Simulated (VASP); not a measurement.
# Mg: Mg into a neighbouring Mg vacancy, part 2 of 4

How hard is this move in Mg: Mg into a neighbouring Mg vacancy? Both ends are relaxed first, then a band of images between them. The start is a computed cell from the Materials Project.

VASP 6.6.1; PBEsol; plane waves and PAW (Mg).

So far. Step 2 (Relax the host): The start already met the threshold, so nothing moved.

## (3) Relax the start

System of this step: Mg. The cell holds 15 atoms: 15 Mg. Its edges and angles: a = 6.354 Å, b = 6.354 Å, c = 10.319 Å, α = 90.0°, β = 90.0°, γ = 120.0°. It derives from Mg. Nearest the centre at fractional (0.167, 0.083, 0.625): Mg4 at 1.57 Å, Mg7 at 2.74 Å, Mg3 at 2.74 Å, Mg6 at 2.76 Å, Mg2 at 2.78 Å, Mg1 at 3.55 Å, Mg5 at 3.55 Å, Mg12 at 3.98 Å.

A path needs two true minima; the start is relaxed with symmetry off.

Input file INCAR:

```
SYSTEM = Mg
PREC = Normal
ENCUT = 280
EDIFF = 1E-05
NELM = 120
ISMEAR = 1
SIGMA = 0.15
LREAL = Auto
ALGO = Fast
GGA = PS
NBANDS = 30
LORBIT = 11
LWAVE = .FALSE.
LCHARG = .FALSE.
NCORE = 3
LASPH = .TRUE.
IBRION = 2
NSW = 60
ISIF = 2
EDIFFG = -0.05
POTIM = 0.4
MAXMIX = 40
ISYM = 0
```

Input file POSCAR:

```
Mg
1.0
    6.3536523312      0.0000000000      0.0000000000
   -3.1768261656      5.5024243256      0.0000000000
    0.0000000000      0.0000000000     10.3188620100
Mg
15
Direct
    0.3359143549      0.6696530526      0.7506404526
    0.8308766368      0.1699574192      0.7508651624
    0.8326992270      0.6687788923      0.7507066136
    0.0009775231      0.0001033081      0.5010596381
   -0.0026142765      0.4994078612      0.4990655572
    0.5019572358      0.0001443804      0.4994331608
    0.4970712956      0.4990651676      0.5000157812
    0.1681509316      0.3380369467      0.2519512313
    0.1546994245      0.8264672207      0.2496612570
    0.6657259681      0.3341098747      0.2504212130
    0.6713122254      0.8292914031      0.2492681266
    0.0076055334      0.0023506111      0.0012851482
   -0.0046131672      0.4940096398      0.0003245799
    0.4981125881     -0.0044611320     -0.0013242287
    0.4980562478      0.4965660532     -0.0001904667
```

Input file KPOINTS:

```
Automatic mesh
0
Gamma
3 3 2
0 0 0
```

Potentials, in the order of the species: Mg (PBE family, release 64).

On the command line:

```sh
> mpirun -np 3 vasp_std
```

Output:

```text
[banner, memory and clock lines left out]
running    3 mpi-ranks, on    1 nodes
 distrk:  each k-point on    3 cores,    1 groups
 distr:  one band on    3 cores,    1 groups

 POSCAR found type information on POSCAR Mg
 POSCAR found :  1 types and      15 ions
 [... a notice as in an earlier step ...]

 LDA part: xc-table for (Slater+PW92), standard interpolation
 POSCAR, INCAR and KPOINTS ok, starting setup
 FFT: planning ... GRIDC
 FFT: planning ... GRID_SOFT
 FFT: planning ... GRID
 WAVECAR not read
 entering main loop
       N       E                     dE             d eps       ncg     rms          rms(c)
DAV:   1     0.114641980388E+02    0.11464E+02   -0.59420E+03   600   0.436E+02
DAV:   2    -0.231421592147E+02   -0.34606E+02   -0.32124E+02   762   0.670E+01
DAV:   3    -0.245714051944E+02   -0.14292E+01   -0.13986E+01   750   0.112E+01
DAV:   4    -0.245852255879E+02   -0.13820E-01   -0.13809E-01   710   0.140E+00
DAV:   5    -0.245853831429E+02   -0.15756E-03   -0.15755E-03   732   0.156E-01    0.276E+00
RMM:   6    -0.244138603192E+02    0.17152E+00   -0.98294E-02   600   0.553E-01    0.170E+00
RMM:   7    -0.243555844417E+02    0.58276E-01   -0.22858E-02   600   0.434E-01    0.841E-01
RMM:   8    -0.243347200096E+02    0.20864E-01   -0.13638E-02   600   0.363E-01    0.828E-02
RMM:   9    -0.243340744696E+02    0.64554E-03   -0.14667E-03   600   0.122E-01    0.201E-02
RMM:  10    -0.243340649859E+02    0.94837E-05   -0.13008E-04   599   0.489E-02    0.103E-02
RMM:  11    -0.243340681280E+02   -0.31421E-05   -0.19686E-05   466   0.175E-02
   1 F= -.24334068E+02 E0= -.24333156E+02  d E =-.243341E+02
 curvature:   0.00 expect dE= 0.000E+00 dE for cont linesearch  0.000E+00
 trial: gam= 0.00000 g(F)=  0.867E-02 g(S)=  0.000E+00 ort = 0.000E+00 (trialstep = 0.100E+01)
 search vector abs. value=  0.867E-02
 bond charge predicted
       N       E                     dE             d eps       ncg     rms          rms(c)
DAV:   1    -0.243420030334E+02   -0.79380E-02   -0.17537E-02   732   0.506E-01    0.284E-02
RMM:   2    -0.243419903702E+02    0.12663E-04   -0.87199E-04   600   0.120E-01    0.121E-02
RMM:   3    -0.243419873430E+02    0.30272E-05   -0.14299E-04   600   0.501E-02    0.340E-03
RMM:   4    -0.243419894695E+02   -0.21265E-05   -0.22095E-05   438   0.226E-02
   2 F= -.24341989E+02 E0= -.24341438E+02  d E =-.792134E-02
[...]
3 F= -.24356871E+02 E0= -.24357333E+02  d E =-.228030E-01
[...]
4 F= -.24346206E+02 E0= -.24348473E+02  d E =-.121383E-01
[...]
5 F= -.24359351E+02 E0= -.24360382E+02  d E =-.252826E-01
[...]
6 F= -.24360883E+02 E0= -.24362073E+02  d E =-.153253E-02
 ZBRENT: can't locate minimum, use default step
 trial-energy change:   -0.001533  1 .order   -0.001525   -0.001702   -0.001349
 step:   7.8331(harm=  9.4364)  dis= 0.01758  next Energy=   -24.363451 (dE=-0.410E-02)
 bond charge predicted
       N       E                     dE             d eps       ncg     rms          rms(c)
DAV:   1    -0.243632024752E+02   -0.23217E-02   -0.50377E-02   606   0.917E-01    0.436E-02
RMM:   2    -0.243632315334E+02   -0.29058E-04   -0.21499E-03   600   0.191E-01    0.940E-03
RMM:   3    -0.243632623253E+02   -0.30792E-04   -0.27568E-04   600   0.774E-02    0.323E-03
RMM:   4    -0.243632661044E+02   -0.37791E-05   -0.39344E-05   553   0.319E-02
   7 F= -.24363266E+02 E0= -.24364913E+02  d E =-.391535E-02
 curvature:  -4.91 expect dE=-0.451E-03 dE for cont linesearch -0.540E-04
 trial: gam=-0.01098 g(F)=  0.917E-04 g(S)=  0.000E+00 ort = 0.102E-03 (trialstep = 0.313E+01)
 search vector abs. value=  0.896E-04
 reached required accuracy - stopping structural energy minimisation
```

Run time: 25 s. Hardware: 3 MPI ranks of AMD EPYC 9R45, shared host; peak memory 0.33 GiB; 71 s of CPU time.

Parts of OUTCAR (step 3):

```text
 Found     10 irreducible k-points:

   k-points           NKPTS =     10   k-points in BZ     NKDIM =     10   number of bands    NBANDS=     30

   dimension x,y,z NGX =    28 NGY =   28 NGZ =   42
   dimension x,y,z NGXF=    56 NGYF=   56 NGZF=   84

   ENCUT  =  280.0 eV  20.58 Ry    4.54 a.u.   8.67  8.67 14.08*2*pi/ulx,y,z

   NELECT =      30.0000    total number of electrons

 E-fermi :   2.3318

 k-point     1 :       0.0000    0.0000    0.0000
  band No.  band energies     occupation
    ...
     18       1.9672      2.00314
     19       1.9730      2.00370
     20       2.0596      2.02773
     21       2.2734      1.60740
     22       2.2806      1.54207
     23       3.1041     -0.00000
     24       5.1460     -0.00000
     25       5.2497     -0.00000
     26       5.2570     -0.00000
     27       5.5633      0.00000
    ...

 k-point     2 :       0.3333    0.0000    0.0000
  band No.  band energies     occupation
    ...
     10       0.5764      2.00000
     11       0.8899      2.00000
     12       0.9686      2.00000
     13       1.3760      2.00000
     14       1.8878      2.00023
     15       2.4494      0.02851
     16       2.5059     -0.06952
     17       2.8795     -0.00000
     18       3.2146     -0.00000
     19       3.6116     -0.00000
    ...

  Total       -2.9907576     -2.8563837      2.0556094      0.0361256     -0.0073789     -0.0096710
  in kB      -13.2825807    -12.6857982      9.1293919      0.1604414     -0.0327711     -0.0429509
  external PRESSURE =      -5.6129957 kB  Pullay stress =       0.0000000 kB

  energy-cutoff  :      280.00
  volume of cell :      360.75
      direct lattice vectors                 reciprocal lattice vectors
     6.353652331  0.000000000  0.000000000     0.157389789  0.090869037  0.000000000
    -3.176826166  5.502424326  0.000000000     0.000000000  0.181738074  0.000000000
     0.000000000  0.000000000 10.318862010     0.000000000  0.000000000  0.096909911

 POSITION                                       TOTAL-FORCE (eV/Angst)
 -----------------------------------------------------------------------------------
     -0.02293      3.66395      7.73924         0.003345     -0.006128      0.001185
      4.75100      0.93903      7.74122         0.000144     -0.003056     -0.000939
      3.18528      3.67254      7.74505         0.003765     -0.011435     -0.008426
      0.01188      0.00948      5.19010         0.001292      0.001150     -0.000086
      4.75647      2.75159      5.18754         0.008784     -0.005033     -0.005901
      3.16433      0.00143      5.17424        -0.002051      0.003823      0.021502
      1.58853      2.73375      5.18867        -0.006509     -0.004773      0.004138
     -0.01316      1.83592      2.58547         0.012994     -0.007634     -0.006698
     -1.59205      4.56672      2.58220        -0.004570      0.011257     -0.001972
      3.17721      1.82532      2.57978        -0.000098      0.011340      0.001757
      1.58948      4.58087      2.58095         0.001522     -0.008977     -0.000033
      0.01851      0.00310     10.29617        -0.003201      0.005946     -0.000189
      4.76360      2.74265     10.29856         0.003937      0.001305     -0.000834
     -0.00569      5.49223     10.30056        -0.010531      0.020643     -0.003003
      1.59364      2.72712     10.29255        -0.008824     -0.008430     -0.000500
 -----------------------------------------------------------------------------------
    total drift:                                0.009736      0.004046     -0.006005

  FREE ENERGIE OF THE ION-ELECTRON SYSTEM (eV)
  ---------------------------------------------------
  free  energy   TOTEN  =       -24.3632661044 eV

  energy  without entropy=      -24.3682076480  energy(sigma->0) =      -24.36491329

 total charge
# of ion       s       p       d       tot
------------------------------------------
    1        0.215   0.119   0.010   0.344
    2        0.214   0.119   0.010   0.343
    3        0.215   0.120   0.010   0.344
    4        0.212   0.123   0.011   0.346
    5        0.205   0.134   0.012   0.351
    6        0.212   0.123   0.011   0.346
    7        0.212   0.123   0.011   0.345
    8        0.209   0.128   0.012   0.349
    9        0.209   0.128   0.012   0.349
   10        0.209   0.128   0.012   0.349
   11        0.206   0.133   0.011   0.350
   12        0.212   0.123   0.011   0.346
   13        0.205   0.134   0.012   0.350
   14        0.212   0.123   0.011   0.346
   15        0.212   0.123   0.011   0.345
--------------------------------------------------
tot          3.159   1.880   0.164   5.203

[... 1 part as in an earlier step ...]

[... 7 further parts left out ...]
```

CONTCAR:

```
Mg
   1.00000000000000
     6.3536523312000002    0.0000000000000000    0.0000000000000000
    -3.1768261656000001    5.5024243255999998    0.0000000000000000
     0.0000000000000000    0.0000000000000000   10.3188620100000001
  Mg
    15
Direct
     0.3293314296834127    0.6658796504836978    0.7500086604394454
     0.8330877688831556    0.1706573868393563    0.7502006719583955
     0.8350513093303614    0.6674405644086520    0.7505723489318306
     0.0027309391358795    0.0017220949654836    0.5029725217169615
     0.9986543695639475    0.5000683635166220    0.5027236050279343
     0.4981630639564986    0.0002601442414426    0.5014352781161697
     0.4984319603347355    0.4968268516732849    0.5028338014599479
     0.1647567641892659    0.3336562959898512    0.2505579000874741
     0.1644012198261673    0.8299459934488319    0.2502411306512591
     0.6659251963014627    0.3317296207305420    0.2500063840336514
     0.6664274630431840    0.8325176331302597    0.2501200972489435
     0.0031959924816019    0.0005641339516186    0.9978010473096457
     0.9989632032788682    0.4984439713385946    0.9980325552092195
     0.4981785255936512    0.9981467092850592    0.9982267287990870
     0.4986325427978157    0.4956212846966992    0.9974504955100409
```

Relaxation path:

| step | energy less that of the first step (eV) | largest force (eV/Å) |
| --- | --- | --- |
| 1 | 0.0000 | 0.2275 |
| 2 | -0.0079 | 0.1861 |
| 3 | -0.0228 | 0.0722 |
| 4 | -0.0121 | 0.2037 |
| 5 | -0.0253 | 0.0670 |
| 6 | -0.0268 | 0.0536 |
| 7 | -0.0292 | 0.0234 |

The atoms that moved most (Å):

| atom | dx | dy | dz | length |
| --- | --- | --- | --- | --- |
| Mg9 | 0.051 | 0.019 | 0.006 | 0.054 |
| Mg11 | -0.041 | 0.018 | 0.009 | 0.046 |
| Mg12 | -0.022 | -0.010 | -0.036 | 0.043 |
| Mg5 | 0.006 | 0.004 | 0.038 | 0.038 |
| Mg1 | -0.030 | -0.021 | -0.007 | 0.037 |
| Mg7 | 0.016 | -0.012 | 0.029 | 0.035 |
| Mg13 | 0.009 | 0.024 | -0.024 | 0.035 |
| Mg6 | -0.024 | 0.001 | 0.021 | 0.032 |

Final coordinates:

```xyz
15
Lattice="6.3537 0.0000 0.0000 -3.1768 5.5024 0.0000 0.0000 0.0000 10.3189" Properties=species:S:1:pos:R:3 pbc="T T T"
Mg   -0.0229    3.6640    7.7392
Mg    4.7510    0.9390    7.7412
Mg    3.1853    3.6725    7.7451
Mg    0.0119    0.0095    5.1901
Mg   -1.5972    2.7516    5.1875
Mg    3.1643    0.0014    5.1742
Mg    1.5885    2.7338    5.1887
Mg   -0.0132    1.8359    2.5855
Mg   -1.5920    4.5667    2.5822
Mg    3.1772    1.8253    2.5798
Mg    1.5895    4.5809    2.5810
Mg    0.0185    0.0031   -0.0227
Mg   -1.5901    2.7427   -0.0203
Mg    3.1711   -0.0102   -0.0183
Mg    1.5936    2.7271   -0.0263
```

This step gave:

* electronic cycles: 38
* electrons: 30
* free energy (TOTEN): -24.36 eV
* energy at zero smearing: -24.36 eV
* Fermi energy: 2.332 eV

The run ended after 7 ionic steps, 0.029 eV below its first step, once the forces on the free atoms met EDIFFG = -0.05.

(Part 2 of 4 ends here.)

[Lines on the potential files, build, host, timing and source positions are cut from VASP's logs without a mark.]

[Logs are printed without paths, hosts, clocks, repeated set-up lines and the standing remarks that a program may print on its own settings, such as how far it seeks lower states.]

[Hosts, paths, dates, database ids (printed as entryN), source tags and the programs' standing remarks are cut or masked in the printed files.]

[Runs that stopped without an error message from VASP are left out.]
